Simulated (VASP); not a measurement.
# GeTe2Pb (P4/mmm) in VASP: single point with PBEsol

Aim: the single point of GeTe2Pb with PBEsol.

All numbers are computed with VASP 6.6.1; they aren't measurements. Logs are shortened: lines on timing, memory, paths and dates and some standing lists are left out, and cuts for length are marked.

## (1) The cell of the first run

The structure is tetragonal, space group P4/mmm (No. 123). The conventional cell has a = 4.482 Å, b = 4.482 Å, c = 6.342 Å, α = 90.00°, β = 90.00°, γ = 90.00°. Ge (site symmetry 4/mmm) has 6 Te at 3.17 Å within 4.2 Å. Te (site symmetry 4/mmm) has 4 Pb at 3.17 Å and 2 Ge at 3.17 Å within 4.2 Å. Within 4.2 Å of Te (site symmetry 4/mmm) lie 4 Ge at 3.17 Å and 2 Pb at 3.17 Å. Within 4.2 Å of Pb (site symmetry 4/mmm) lie 6 Te at 3.17 Å.

## (2) Single point, PBEsol

The input, INCAR:

```
PREC     = Accurate       # precision mode
ENCUT    = 500            # plane-wave cutoff, eV
EDIFF    = 1E-6           # SCF threshold, eV
ISMEAR   = -1             # smearing method
SIGMA    = 0.05           # smearing width, eV
LREAL    = F              # projectors in reciprocal space
LASPH    = T              # aspherical terms in the spheres
NELM     = 120            # most SCF steps
ALGO     = Normal         # electronic algorithm
ISIF     = 2              # what is computed and relaxed
LWAVE    = F              # write WAVECAR
LCHARG   = F              # write CHGCAR
GGA      = PS             # functional
NBANDS   = 28             # bands
GGA_COMPAT= F
```

The input, KPOINTS:

```
Automatic mesh
0
Gamma
  4 4 4
```

The input, POSCAR:

```
GeTe2Pb
1.0
    4.4816140000      0.0000000000      0.0000000000
    0.0000000000      4.4816140000      0.0000000000
    0.0000000000      0.0000000000      6.3419620000
Ge Te Pb
1 2 1
Direct
    0.0000000000      0.0000000000      0.0000000000
    0.0000000000      0.0000000000      0.5000000000
    0.5000000000      0.5000000000      0.0000000000
    0.5000000000      0.5000000000      0.5000000000
```

Potentials or basis: VASP PAW PBE potentials, release 64 (Ge_d, Te, Pb_d).

Launch:

```console
$ cat potpaw_PBE.64/Ge_d/POTCAR potpaw_PBE.64/Te/POTCAR potpaw_PBE.64/Pb_d/POTCAR > POTCAR
$ mpirun -np 1 vasp_std > vasp.out
```

OUTCAR:

```text
PREC = Accurate
   ENCUT = 500
   EDIFF = 1E-6
   ISMEAR = -1
   LREAL = F
   LASPH = T
   NELM = 120
   ISIF = 2
   GGA = PS

 ion  position               nearest neighbor table
   1  0.000  0.000  0.000-   3 3.17   3 3.17   3 3.17   3 3.17   2 3.17   2 3.17
   2  0.000  0.000  0.500-   4 3.17   4 3.17   4 3.17   4 3.17   1 3.17   1 3.17
   3  0.500  0.500  0.000-   1 3.17   1 3.17   1 3.17   1 3.17   4 3.17   4 3.17
   4  0.500  0.500  0.500-   2 3.17   2 3.17   2 3.17   2 3.17   3 3.17   3 3.17

  LATTYP: Found a simple tetragonal cell.
 ALAT       =     4.4816140000
 C/A-ratio  =     1.4151067004

  Lattice vectors:

 A1 = (   4.4816140000,   0.0000000000,   0.0000000000)
 A2 = (   0.0000000000,   4.4816140000,   0.0000000000)
 A3 = (   0.0000000000,   0.0000000000,   6.3419620000)

Analysis of symmetry for initial positions (statically):
=====================================================================
 Subroutine PRICEL returns:
 Original cell was already a primitive cell.

 Routine SETGRP: Setting up the symmetry group for a
 simple tetragonal supercell.

 Subroutine GETGRP returns: Found 16 space group operations
 (whereof 16 operations were pure point group operations)
 out of a pool of 16 trial point group operations.

The static configuration has the point symmetry D_4h.

Analysis of symmetry for dynamics (positions and initial velocities):
=====================================================================
 Subroutine PRICEL returns:
 Original cell was already a primitive cell.

 Routine SETGRP: Setting up the symmetry group for a
 simple tetragonal supercell.

 Subroutine GETGRP returns: Found 16 space group operations
 (whereof 16 operations were pure point group operations)
 out of a pool of 16 trial point group operations.

The dynamic configuration has the point symmetry D_4h.

 Subroutine INISYM returns: Found 16 space group operations
 (whereof 16 operations are pure point group operations),
 and found     1 'primitive' translations

----------------------------------------------------------------------------------------

                                     Primitive cell

  volume of cell :     127.3774

  direct lattice vectors                    reciprocal lattice vectors
     4.481614000  0.000000000  0.000000000     0.223133898  0.000000000  0.000000000
     0.000000000  4.481614000  0.000000000     0.000000000  0.223133898  0.000000000
     0.000000000  0.000000000  6.341962000     0.000000000  0.000000000  0.157679910

[... 79 lines left out ...]
   NELM   =    120;   NELMIN=  2; NELMDL= -5     # of ELM steps
   EDIFF  = 0.1E-05   stopping-criterion for ELM
   LREAL  =      F    real-space projection
   EDIFFG = 0.1E-04   stopping-criterion for IOM
   NSW    =      0    number of steps for IOM
   IBRION =     -1    ionic relax: 0-MD 1-quasi-New 2-CG
   NFREE  =      0    steps in history (QN), initial steepest desc. (CG)
   ISIF   =      2    stress and relaxation
   ISYM   =      2    0-nonsym 1-usesym 2-fastsym
   POTIM  = 0.5000    time-step for ionic-motion
   TEBEG  =    0.0;   TEEND  =   0.0 temperature during run
   PSTRESS=    0.0 pullay stress
   NELECT =      40.0000    total number of electrons
   NUPDOWN=      -1.0000    fix difference up-down
   EMIN   =  10.00;   EMAX   =-10.00  energy-range for DOS
   EFERMI =   0.00;   METHOD = LEGACY
   ISMEAR =    -1;   SIGMA  =   0.05  broadening in eV -4-tet -1-fermi 0-gaus
   EFERMI_NEDOS =   21; number of points for ismear=-14 and -15
   IALGO  =     38    algorithm
   IMIX   =      4    mixing-type and parameters
     AMIX     =   0.40;   BMIX     =  1.00
     AMIX_MAG =   1.60;   BMIX_MAG =  1.00
  volume/ion in A,a.u.               =      31.84       214.90
  Fermi-wavevector in a.u.,A,eV,Ry     =   1.112749  2.102791 16.846883  1.238211
  Thomas-Fermi vector in A             =   2.249327
   LORBIT       =      0    0 simple, 1 ext, 2 COOP (PROOUT), +10 PAW based schemes
   GGA     = PS    functional components
   LHFCALC =     F    Hartree Fock is set to
   AEXX    =    0.0000 exact exchange contribution
   IVDW    =     0    specifies the selected vdW correction
   LEPSILON=     F    determine dielectric tensor
   LRPA    =     F    only Hartree local field effects (RPA)
 non-spin polarized calculation
  energy-cutoff  :      500.00
  volume of cell :      127.38
 maximum number of plane-waves:      3256
 NGX is ok and might be reduce to    36
   NGX = 17   NGY = 17   NGZ = 23

 number of electron      39.9999989 magnetization

 Free energy of the ion-electron system (eV)
  ---------------------------------------------------
  ext. energy  EPLUGINS =         0.00000000
  ---------------------------------------------------
  free energy    TOTEN  =       -16.53327412 eV

  energy without entropy =      -16.53105513  energy(sigma->0) =      -16.53216462

 E-fermi :   5.3432     XC(G=0):  -9.4848

 val. band max:        5.2293077607   @ k =   0.5000   0.0000   0.5000
 cond. band min:       5.4965732792   @ k =   0.5000   0.0000   0.5000
 fundamental gap:      0.2672655184
 Fermi energy:         5.3432318858

 k-point     1 :       0.0000    0.0000    0.0000
  band No.  band energies     occupation
      1     -19.7911      2.00000
      2     -19.7878      2.00000
      3     -19.7878      2.00000
      4     -19.7871      2.00000
      5     -19.7865      2.00000
      6     -11.6066      2.00000
[... 547 lines left out ...]
     27      11.1739      0.00000
     28      11.1739      0.00000

------------------------ aborting loop because EDIFF is reached ----------------------------------------

  FORCE on cell =-STRESS in cart. coord.  units (eV):
  Direction    XX          YY          ZZ          XY          YZ          ZX
  --------------------------------------------------------------------------------------
  -------------------------------------------------------------------------------------
  Total       -2.1048729     -2.1048729     -2.2566696      0.0000000      0.0000000      0.0000000
  in kB      -26.4754848    -26.4754848    -28.3848119      0.0000000      0.0000000      0.0000000
  external PRESSURE =     -27.1119272 kB  Pullay stress =       0.0000000 kB

 VOLUME and BASIS-vectors are now :
 -----------------------------------------------------------------------------
  energy-cutoff  :      500.00
  volume of cell :      127.38
      direct lattice vectors                 reciprocal lattice vectors
     4.481614000  0.000000000  0.000000000     0.223133898  0.000000000  0.000000000
     0.000000000  4.481614000  0.000000000     0.000000000  0.223133898  0.000000000
     0.000000000  0.000000000  6.341962000     0.000000000  0.000000000  0.157679910

 POSITION                                       TOTAL-FORCE (eV/Angst)
 -----------------------------------------------------------------------------------
      0.00000      0.00000      0.00000         0.000000      0.000000      0.000000
      0.00000      0.00000      3.17098         0.000000      0.000000      0.000000
      2.24081      2.24081      0.00000         0.000000      0.000000      0.000000
      2.24081      2.24081      3.17098         0.000000      0.000000      0.000000
 -----------------------------------------------------------------------------------
    total drift:                                0.000000      0.000000      0.000000

  FREE ENERGIE OF THE ION-ELECTRON SYSTEM (eV)
  ---------------------------------------------------
  free  energy   TOTEN  =       -16.5332741193 eV

  energy  without entropy=      -16.5310551289  energy(sigma->0) =      -16.53216462
```

OSZICAR:

```text
N       E                     dE             d eps       ncg     rms          rms(c)
DAV:   1     0.353929046250E+03    0.35393E+03   -0.17908E+04  1200   0.201E+03
DAV:   2     0.332205450680E+02   -0.32071E+03   -0.31089E+03  1020   0.572E+02
DAV:   3    -0.142308502927E+02   -0.47451E+02   -0.46549E+02  1224   0.158E+02
DAV:   4    -0.166159145333E+02   -0.23851E+01   -0.23770E+01  1192   0.390E+01
DAV:   5    -0.167020833014E+02   -0.86169E-01   -0.86157E-01  1352   0.777E+00    0.497E+00
DAV:   6    -0.165354930400E+02    0.16659E+00   -0.44826E-01  1244   0.416E+00    0.333E+00
DAV:   7    -0.165340984909E+02    0.13945E-02   -0.13022E-01  1408   0.169E+00    0.105E+00
DAV:   8    -0.165331019956E+02    0.99650E-03   -0.16504E-02  1236   0.918E-01    0.319E-01
DAV:   9    -0.165332976394E+02   -0.19564E-03   -0.17395E-03  1148   0.277E-01    0.548E-02
DAV:  10    -0.165332661114E+02    0.31528E-04   -0.26273E-04  1200   0.112E-01    0.308E-02
DAV:  11    -0.165332743174E+02   -0.82060E-05   -0.48099E-05  1224   0.377E-02    0.168E-02
DAV:  12    -0.165332741193E+02    0.19816E-06   -0.73433E-06  1032   0.150E-02
   1 F= -.16533274E+02 E0= -.16532165E+02  d E =-.221899E-02
```

stdout:

```text
POSCAR found type information on POSCAR GeTePb
 POSCAR found :  3 types and       4 ions
 scaLAPACK will be used
 -----------------------------------------------------------------------------
|                                                                             |
|                                                                             |
|     You enforced a specific xc type in the INCAR file but a different       |
|     I HOPE YOU KNOW WHAT YOU ARE DOING!                                     |
|                                                                             |
 -----------------------------------------------------------------------------

 LDA part: xc-table for (Slater+PW92), standard interpolation
 POSCAR, INCAR and KPOINTS ok, starting setup
 FFT: planning ... GRIDC
 FFT: planning ... GRID_SOFT
 FFT: planning ... GRID
 WAVECAR not read
 entering main loop
```

Wall time 66 s (1 thread of Intel Xeon 8481C, shared host); peak memory 0.27 GiB.

What came out:

```
Free energy            : -16.5333 eV
Pressure               : -2.7 GPa
Band gap on the k mesh : 0.27 eV
```

Caveat: the PAW data sets were made with another functional, which shifts forces and pressure a little; spin-orbit coupling is left out, which moves the levels of the heavy elements. A k mesh can miss the band edges.
